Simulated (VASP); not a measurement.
# Ca2SnS4 (Ama2) in VASP: electric field gradients with r2SCAN

Aim: the electric field gradients of Ca2SnS4 with r2SCAN.

Everything below comes from runs of VASP 6.6.1. Logs are shortened: lines on timing, memory, paths and dates and some standing lists are left out, and cuts for length are marked.

### Step 1. The cell of the first run

The structure is orthorhombic, space group Ama2 (No. 40). Conventional cell: a = 9.737 Å, b = 10.169 Å, c = 7.042 Å, α = 90.00°, β = 90.00°, γ = 90.00°. Within 3.8 Å of Ca (site symmetry m) lie 7 S at 2.75 to 3.35 Å and 2 Sn at 3.54 to 3.73 Å. Within 3.8 Å of Ca (site symmetry 2) lie 8 S at 2.87 to 3.32 Å and 2 Sn at 3.74 Å. Sn (site symmetry m) has 4 S at 2.40 to 2.45 Å within 3.2 Å. Within 3.3 Å of S (site symmetry m) lie 1 Sn at 2.45 Å and 3 Ca at 2.75 to 2.87 Å and 1 S at 3.23 Å. S (site symmetry m) has 1 Sn at 2.40 Å and 4 Ca at 2.96 to 3.23 Å and 1 S at 3.23 Å within 3.3 Å. S (site symmetry 1) has 2 Sn at 2.41 to 3.64 Å and 4 Ca at 2.87 to 3.35 Å and 8 S at 3.52 to 3.84 Å within 3.9 Å.

### Step 2. Electric field gradients, r2SCAN

File POSCAR:

```
Ca2SnS4
1.0
    9.7368810000      0.0000000000      0.0000000000
    0.0000000000      5.0845080000      3.5209610000
    0.0000000000     -5.0845080000      3.5209610000
Ca Sn S
4 2 8
Direct
    0.2500000000      0.5239940000      0.1454710000
    0.7500000000      0.1454710000      0.5239940000
    0.5000000000      0.7920320000      0.7920320000
    0.0000000000      0.7920320000      0.7920320000
    0.2500000000      0.0990020000      0.5433020000
    0.7500000000      0.5433020000      0.0990020000
    0.2500000000      0.0524480000      0.9198850000
    0.7500000000      0.9198850000      0.0524480000
    0.2500000000      0.5075010000      0.6181200000
    0.7500000000      0.6181200000      0.5075010000
    0.4474120000      0.8839800000      0.3484960000
    0.5525880000      0.3484960000      0.8839800000
    0.0525880000      0.8839800000      0.3484960000
    0.9474120000      0.3484960000      0.8839800000
```

File INCAR.step1:

```
SYSTEM = Ca2SnS4
ALGO = Normal
EDIFF = 1E-4
ENCUT = 520
GGA = PE
ISMEAR = -1
LASPH = .True.
LCHARG = .False.
LREAL = .False.
LWAVE = .True.
NBANDS = 71
NELM = 100
PREC = Accurate
SIGMA = 0.02
```

File INCAR.step2:

```
SYSTEM = Ca2SnS4
ALGO = Normal
EDIFF = 1E-8
ENCUT = 520
ISIF = 2
ISMEAR = -1
ISTART = 1
LASPH = .True.
LCHARG = .False.
LEFG = .True.
LMIXTAU = .True.
LREAL = .False.
LWAVE = .False.
METAGGA = R2SCAN
NBANDS = 71
NELM = 100
PREC = Accurate
SIGMA = 0.02
```

File KPOINTS:

```
k-points
0
Gamma
  3 5 5
  0 0 0
```

Potentials or basis: VASP PAW PBE potentials, release 64 (Ca_sv, Sn_d, S).

Command:

```console
$ cat potpaw_PBE.64/Ca_sv/POTCAR potpaw_PBE.64/Sn_d/POTCAR potpaw_PBE.64/S/POTCAR > POTCAR
$ cp INCAR.step1 INCAR
$ mpirun -np 1 vasp_std > vasp.out
$ cp INCAR.step2 INCAR
$ mpirun -np 1 vasp_std > vasp.out
```

OUTCAR:

```text
SYSTEM = Ca2SnS4
   EDIFF = 1E-8
   ENCUT = 520
   ISIF = 2
   ISMEAR = -1
   ISTART = 1
   LASPH = .True.
   LREAL = .False.
   METAGGA = R2SCAN
   NELM = 100
   PREC = Accurate

 ion  position               nearest neighbor table
   1  0.250  0.524  0.145-   7 2.75  11 2.87  13 2.87   9 2.96
   2  0.750  0.145  0.524-   8 2.75  12 2.87  14 2.87  10 2.96
   3  0.500  0.792  0.792-   7 2.87   8 2.87   9 2.97  10 2.97
   4  0.000  0.792  0.792-   7 2.87   8 2.87   9 2.97  10 2.97
   5  0.250  0.099  0.543-   9 2.40  11 2.41  13 2.41   7 2.45
   6  0.750  0.543  0.099-  10 2.40  12 2.41  14 2.41   8 2.45
   7  0.250  0.052  0.920-   5 2.45   1 2.75   4 2.87   3 2.87
   8  0.750  0.920  0.052-   6 2.45   2 2.75   4 2.87   3 2.87
   9  0.250  0.508  0.618-   5 2.40   1 2.96   4 2.97   3 2.97
  10  0.750  0.618  0.508-   6 2.40   2 2.96   4 2.97   3 2.97
  11  0.447  0.884  0.348-   5 2.41   1 2.87
  12  0.553  0.348  0.884-   6 2.41   2 2.87
  13  0.053  0.884  0.348-   5 2.41   1 2.87
  14  0.947  0.348  0.884-   6 2.41   2 2.87

  LATTYP: Found a base centered orthorhombic cell.
 ALAT       =     7.0419220000
 B/A-ratio  =     1.4440682530
 C/A-ratio  =     1.3827021941

  Lattice vectors:

 A1 = (   0.0000000000,   5.0845080000,   3.5209610000)
 A2 = (   0.0000000000,  -5.0845080000,   3.5209610000)
 A3 = (   9.7368810000,   0.0000000000,   0.0000000000)

Analysis of symmetry for initial positions (statically):
=====================================================================
 Subroutine PRICEL returns:
 Original cell was already a primitive cell.

 Routine SETGRP: Setting up the symmetry group for a
 base centered orthorhombic supercell.

 Subroutine GETGRP returns: Found  4 space group operations
 (whereof  2 operations were pure point group operations)
 out of a pool of  8 trial point group operations.

The static configuration has the point symmetry C_2 .
 The point group associated with its full space group is C_2v.

Analysis of symmetry for dynamics (positions and initial velocities):
=====================================================================
 Subroutine PRICEL returns:
 Original cell was already a primitive cell.

 Routine SETGRP: Setting up the symmetry group for a
 base centered orthorhombic supercell.

 Subroutine GETGRP returns: Found  4 space group operations
[... 1511 lines left out ...]
      2.43422      1.92460      2.35716        -0.000000      0.016813     -0.026473
      7.30266     -1.92460      2.35716        -0.000000     -0.016813     -0.026473
      4.86844      0.00000      5.57743        -0.000000      0.000000      0.042197
      0.00000      0.00000      5.57743        -0.000000      0.000000      0.042197
      2.43422     -2.25905      2.26153        -0.000000     -0.057990      0.007430
      7.30266      2.25905      2.26153        -0.000000      0.057990      0.007430
      2.43422     -4.41049      3.42355        -0.000000      0.174512     -0.057411
      7.30266      4.41049      3.42355        -0.000000     -0.174512     -0.057411
      2.43422     -0.56244      3.96327        -0.000000     -0.169343     -0.202631
      7.30266      0.56244      3.96327        -0.000000      0.169343     -0.202631
      4.35640      2.72267      4.33950        -0.172633     -0.039777      0.118444
      5.38048     -2.72267      4.33950         0.172633      0.039777      0.118444
      0.51204      2.72267      4.33950         0.172633     -0.039777      0.118444
      9.22484     -2.72267      4.33950        -0.172633      0.039777      0.118444
 -----------------------------------------------------------------------------------
    total drift:                                0.000000      0.000001     -0.001241

  FREE ENERGIE OF THE ION-ELECTRON SYSTEM (eV)
  ---------------------------------------------------
  free  energy   TOTEN  =      -163.2523543635 eV

  energy  without entropy=     -163.2523543635  energy(sigma->0) =     -163.25235436

 Electric field gradients (V/A^2)
---------------------------------------------------------------------
 ion       V_xx      V_yy      V_zz      V_xy      V_xz      V_yz
---------------------------------------------------------------------
   1      12.778    16.503   -29.282     0.000     0.000   -17.838
   2      12.778    16.503   -29.282    -0.000    -0.000    17.838
   3     -21.049    10.852    10.197    11.714     0.000     0.000
   4     -21.049    10.852    10.197   -11.714     0.000     0.000
   5      -3.895    28.111   -24.215    -0.000    -0.000   -37.979
   6      -3.895    28.111   -24.215     0.000    -0.000    37.979
   7     -70.042    90.741   -20.698     0.000     0.000   -77.589
   8     -70.042    90.741   -20.698    -0.000     0.000    77.589
   9     -83.775    31.365    52.410     0.000     0.000    90.073
  10     -83.775    31.365    52.410    -0.000     0.000   -90.073
  11      56.503   -70.866    14.363   -18.091   -90.929     2.900
  12      56.503   -70.866    14.363   -18.091    90.929    -2.900
  13      56.503   -70.866    14.363    18.091    90.929     2.900
  14      56.503   -70.866    14.363    18.091   -90.929    -2.900
---------------------------------------------------------------------

 Electric field gradients after diagonalization (V/A^2)
 (convention: |V_zz| > |V_xx| > |V_yy|)
----------------------------------------------------------------------
 ion       V_xx      V_yy      V_zz     asymmetry (V_yy - V_xx)/ V_zz
----------------------------------------------------------------------
   1      22.632    12.778   -35.411       0.278
   2      22.632    12.778   -35.411       0.278
   3      14.691    10.197   -24.888       0.181
   4      14.691    10.197   -24.888       0.181
   5     -44.171    -3.895    48.066       0.838
   6     -44.171    -3.895    48.066       0.838
   7     -70.042   -60.502   130.544       0.073
   8     -70.042   -60.502   130.544       0.073
   9     -83.775   -48.798   132.573       0.264
  10     -83.775   -48.798   132.573       0.264
  11     -76.460   -53.583   130.043       0.176
  12     -76.460   -53.583   130.043       0.176
  13     -76.460   -53.583   130.043       0.176
  14     -76.460   -53.583   130.043       0.176
----------------------------------------------------------------------

           NMR quadrupolar parameters

 Cq : quadrupolar parameter    Cq=e*Q*V_zz/h
 eta: asymmetry parameters     (V_yy - V_xx)/ V_zz
 Q  : nuclear electric quadrupole moment in mb (millibarn)
----------------------------------------------------------------------
 ion       Cq(MHz)       eta       Q (mb)
----------------------------------------------------------------------
   1      -0.086       0.278       1.000
   2      -0.086       0.278       1.000
   3      -0.060       0.181       1.000
   4      -0.060       0.181       1.000
   5       0.116       0.838       1.000
   6       0.116       0.838       1.000
   7       0.316       0.073       1.000
   8       0.316       0.073       1.000
   9       0.321       0.264       1.000
  10       0.321       0.264       1.000
  11       0.314       0.176       1.000
  12       0.314       0.176       1.000
  13       0.314       0.176       1.000
  14       0.314       0.176       1.000
----------------------------------------------------------------------
```

It took 33 min on 1 thread of AMD EPYC 7R13 (Zen 3), shared host; peak memory 0.64 GiB.

Results:

```yaml
Free_energy: -163.2524 eV
Pressure: -0.9 GPa
Largest_force: 0.264 eV/Å
Band_gap_on_the_k_mesh: 2.92 eV (least direct gap 3.01 eV)
Largest_electric_field_gradient_by_atom: Ca -35.4, -24.9 (each value once); Sn +48.1; S +130.5, +132.6, +130.0 (each value once) V/Å²
```

Forces on the atoms (eV/Å):
```
Ca   0.000  0.017 -0.026
Ca   0.000 -0.017 -0.026
Ca   0.000  0.000  0.042
Ca   0.000  0.000  0.042
Sn   0.000 -0.058  0.007
Sn   0.000  0.058  0.007
S    0.000  0.175 -0.057
S    0.000 -0.175 -0.057
S    0.000 -0.169 -0.203
S    0.000  0.169 -0.203
S   -0.173 -0.040  0.118
S    0.173  0.040  0.118
S    0.173 -0.040  0.118
S   -0.173  0.040  0.118
```

Electric field gradients, principal values (V/Å²):
```csv
atom,least,middle,greatest (by size)
1 Ca,12.778,22.632,-35.411
2 Ca,12.778,22.632,-35.411
3 Ca,10.197,14.691,-24.888
4 Ca,10.197,14.691,-24.888
5 Sn,-3.895,-44.171,48.066
6 Sn,-3.895,-44.171,48.066
7 S,-60.502,-70.042,130.544
8 S,-60.502,-70.042,130.544
9 S,-48.798,-83.775,132.573
10 S,-48.798,-83.775,132.573
11 S,-53.583,-76.460,130.043
12 S,-53.583,-76.460,130.043
13 S,-53.583,-76.460,130.043
14 S,-53.583,-76.460,130.043
```

Caveat: without QUAD_EFG the Cq values of the log hold for a quadrupole moment of 1 mb, not for the nuclei; the PAW data sets were made with another functional, which shifts forces and pressure a little; spin-orbit coupling is left out, which moves the levels of the heavy elements.
